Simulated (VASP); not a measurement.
# LaSi3Ru with SCAN: from relaxation to properties, part 2 of 2

What structure and properties does SCAN give LaSi3Ru, and how near are they to the measured ones? The start is a computed cell from the Materials Project.

VASP 6.6.1; SCAN; plane waves and PAW (La, Si, Ru_pv).

Still holding for the runs below: This run has no spin polarisation. Its electron count is odd, so without a moment it is a metal by construction.

So far. Step 5 (Band structure (SCAN)): There is no gap at this level. Step 6 (Total and projected DOS (SCAN)): The finer mesh and the other smearing move the Fermi level by +0.05 eV from the 6×6×6 run, a small shift, which tests the Fermi level alone. Of the states within 0.3 eV of the Fermi level, the largest shares in the PAW spheres are Ru d 25 %, Si p 12 % and La d 6 %. The rest lies in smaller channels or between the spheres. The relaxed cell has a = 4.237, c = 9.964 Å (conventional setting).

### 7. Vibrations at Γ (SCAN) (continued)

Modes at Γ, with each element's share of the kinetic energy (negative means imaginary):

| mode | frequency (cm⁻¹) | symmetry | La % | Si % | Ru % |
| --- | --- | --- | --- | --- | --- |
| 1 | -8.7 | acoustic | 45 | 28 | 27 |
| 2 | -8.7 | acoustic | 45 | 28 | 27 |
| 3 | -3.4 | acoustic | 43 | 26 | 30 |
| 4 | 139.4 | E | 45 | 29 | 26 |
| 5 | 139.4 | E | 45 | 29 | 26 |
| 6 | 151.7 | A1 | 54 | 15 | 31 |
| 7 | 182.9 | E | 0 | 72 | 28 |
| 8 | 182.9 | E | 0 | 72 | 28 |
| 9 | 250.0 | E | 10 | 90 | 0 |
| 10 | 250.0 | E | 10 | 90 | 0 |
| 11 | 290.2 | B | 0 | 100 | 0 |
| 12 | 335.2 | A1 | 0 | 77 | 23 |
| 13 | 344.7 | A1 | 2 | 82 | 16 |
| 14 | 393.5 | E | 0 | 81 | 19 |
| 15 | 393.5 | E | 0 | 81 | 19 |

Displacements in mode 5 (139.4 cm⁻¹), the largest set to 1:
```
La1  0.68 -0.61  0.00
Si2  0.24 -0.22  0.00
Si3 -1.00  0.56  0.00
Si4 -0.63  0.89  0.00
Ru5 -0.61  0.54  0.00
```

Displacements in mode 15 (393.5 cm⁻¹), the largest set to 1:
```
La1 -0.01  0.01  0.00
Si2  0.06 -0.05  0.00
Si3 -0.11 -0.84  0.00
Si4  1.00  0.09  0.00
Ru5 -0.25  0.21  0.00
```

The three acoustic modes lie within 8.7 cm⁻¹ of zero, and all others are real. By the characters of their eigenvectors the optical modes sort into (cm⁻¹) Raman active: E 139, A1 152, E 183, E 250, B 290, A1 335, A1 345, E 394; infrared active: E 139, A1 152, E 183, E 250, A1 335, A1 345, E 394. B labels carry no number here, since it depends on the setting of the axes.

### 8. Optical spectrum (SCAN)

LOPTICS sums transitions from filled to empty bands. The mesh is finer than in the run before. NBANDS is raised for it.

Contents of INCAR:

```
SYSTEM = LaSi3Ru
PREC = Accurate
ENCUT = 400
EDIFF = 1E-06
NELM = 100
ISMEAR = 0
SIGMA = 0.05
LREAL = .FALSE.
ALGO = Normal
METAGGA = SCAN
LASPH = .TRUE.
NBANDS = 58
LORBIT = 11
LWAVE = .FALSE.
LCHARG = .FALSE.
KPAR = 4
LOPTICS = .TRUE.
NEDOS = 1500
CSHIFT = 0.1
```

Contents of POSCAR:

```
LaSi3Ru
1.0
    0.0000000000     -4.2366852183      0.0000000000
   -4.2366852183      0.0000000000      0.0000000000
    2.1183426092     -2.1183426092     -4.9820711480
La Si Ru
1 3 1
Direct
    0.9986205892      0.0013794108      0.0027588217
    0.4179643450      0.5820356550      0.1640713099
    0.2609916021      0.2390083979      0.4780167958
    0.7609916021      0.7390083979      0.4780167958
    0.6554328516      0.3445671484      0.6891342968
```

Contents of KPOINTS:

```
Automatic mesh
0
Gamma
9 9 9
0 0 0
```

Potentials, in the order of the species: La, Si and Ru_pv (PBE family, release 64).

Started as:

```sh
$ mpirun -np 4 vasp_std
```

Run time: 2.6 min. Hardware: 4 MPI ranks of Intel Xeon 6975P-C (Granite Rapids), shared host; peak memory 2.3 GiB.

These are independent-particle spectra without excitons or local fields, and fine structure depends on the mesh and on CSHIFT. The intraband (Drude) part is not in this spectrum.

This step gave:

| Property | Result |
| --- | --- |
| SCF cycles | 14 |
| bands | 58 |
| irreducible k-points | 75 |
| free energy (TOTEN) | -111.6639 eV |
| energy at zero smearing | -111.6627 eV |
| Fermi energy | 9.633 eV |
| pressure | -0.07780 GPa |

The imaginary dielectric function has structure finer than the step of the table below, so its rows give means over 1 eV, whole bins alone (the curve runs from 0 to 25.0 eV). Peaks (eV: height): xx 1.5: 42.5; zz 1.0: 33.6, 2.3: 17.2.

Table of imaginary dielectric function by photon energy; means over each step:

| photon energy (eV) | xx | zz |
| --- | --- | --- |
| 1 | 26.8 | 23.5 |
| 2 | 27.7 | 15.4 |
| 3 | 14.2 | 13.2 |
| 4 | 12.0 | 11.4 |
| 5 | 10.9 | 11.8 |
| 6 | 8.73 | 8.79 |
| 7 | 7.53 | 7.72 |
| 8 | 4.97 | 5.67 |
| 9 | 3.25 | 3.65 |
| 10 | 2.16 | 2.52 |
| 11 | 1.65 | 1.93 |
| 12 | 1.38 | 1.44 |
| 13 | 1.15 | 1.03 |
| 14 | 0.945 | 0.750 |
| 15 | 0.668 | 0.623 |
| 16 | 0.546 | 0.601 |
| 17 | 0.605 | 0.755 |
| 18 | 0.696 | 0.851 |
| 19 | 1.00 | 0.994 |
| 20 | 1.05 | 0.963 |
| 21 | 1.29 | 1.03 |
| 22 | 1.000 | 1.02 |
| 23 | 0.632 | 0.743 |
| 24 | 0.458 | 0.530 |

The real dielectric function by photon energy:

| photon energy (eV) | xx | zz |
| --- | --- | --- |
| 0 | 42.5 | 35.2 |
| 1 | 33.5 | 15.8 |
| 2 | 4.12 | 12.5 |
| 3 | 0.437 | 5.93 |
| 4 | 0.693 | 4.66 |
| 5 | -1.20 | 0.843 |
| 6 | -1.63 | 0.254 |
| 7 | -2.80 | -2.82 |
| 8 | -3.60 | -3.18 |
| 9 | -3.16 | -2.86 |
| 10 | -2.30 | -2.26 |
| 11 | -1.55 | -1.80 |
| 12 | -1.28 | -1.56 |
| 13 | -0.870 | -1.02 |
| 14 | -0.752 | -0.642 |
| 15 | -0.397 | -0.246 |
| 16 | -0.0816 | 0.0795 |
| 17 | 0.206 | 0.341 |
| 18 | 0.429 | 0.258 |
| 19 | 0.596 | 0.399 |
| 20 | 0.215 | 0.329 |
| 21 | 0.225 | 0.301 |
| 22 | -0.232 | -0.106 |
| 23 | -0.245 | -0.0835 |
| 24 | -0.0448 | -0.119 |

Force by atom:

| atom | x (eV/Å) | y (eV/Å) | z (eV/Å) | size |
| --- | --- | --- | --- | --- |
| La1 | 0.0000 | 0.0000 | 0.0668 | 0.0668 |
| Si2 | 0.0000 | 0.0000 | -0.0316 | 0.0316 |
| Si3 | 0.0000 | 0.0000 | -0.0215 | 0.0215 |
| Si4 | 0.0000 | 0.0000 | -0.0215 | 0.0215 |
| Ru5 | 0.0000 | 0.0000 | 0.0077 | 0.0077 |

### 9. What came out

```yaml
relaxed_volume: 17.89 Å³/atom
relaxed_conventional_cell_a_b_c: 4.237, 4.237, 9.964 Å
space_group_after_relaxing_within_0p02_a: I4mm (No. 107)
band_gap: none, a metal
dos_at_the_fermi_level: 1.85 states/eV/cell
highest_zone_centre_mode: 394 cm⁻¹
```

What this shows: With SCAN, LaSi3Ru relaxes to 17.89 Å³/atom in space group I4mm (held by the symmetry of the run) and comes out as a metal. Band structure (SCAN): Of the bands kept, 3 cross the Fermi level on this path. Vibrations at Γ (SCAN): The highest mode in this list at Γ, 393.5 cm⁻¹, is mostly motion of Si (81 % of the kinetic energy). Spin-orbit coupling is left out, and with elements this heavy it would split and shift bands near the Fermi level. The k-sampling is coarse for a metal, so the Fermi level, pressures and the shape of the cell carry errors. With an odd electron count and no spin the cell is a metal by construction. Modes at Γ alone can't show that the crystal is stable at other wave vectors. No search among competing phases was made, and a listed structure need not be the one stable at ambient conditions. All values are for a static lattice at zero temperature.

Computed beside measured:

```
              quantity  measured            SCAN
lattice constant a (Å)     4.263  4.237 (-0.6 %)
lattice constant c (Å)     9.944  9.964 (+0.2 %)
```

Measured values from arxiv:1407.5209 (2014).

How well it matches: The lattice constant a is off by -0.6 %: good agreement. The lattice constant c is off by +0.2 %: good agreement. The grades are ours: good and fair within 0.7 and 1.5 % for the lattice constant a and 0.8 and 2 % for the lattice constant c. Zero-point motion and thermal expansion are not in the computed lattice constants.

[Lines on the potential files, build, host, timing and source positions are cut from VASP's logs without a mark.]

[Logs are printed without paths, hosts, clocks, repeated set-up lines and the standing remarks that a program may print on its own settings, such as how far it seeks lower states.]

[Hosts, paths, dates, database ids (printed as entryN), source tags and the programs' standing remarks are cut or masked in the printed files.]

[A measured line is paired with the nearest computed mode of its activity, which favours agreement.]

[In band tables of VASP the shares of atoms and orbitals are scaled to a sum of 1 inside the atoms' spheres.]
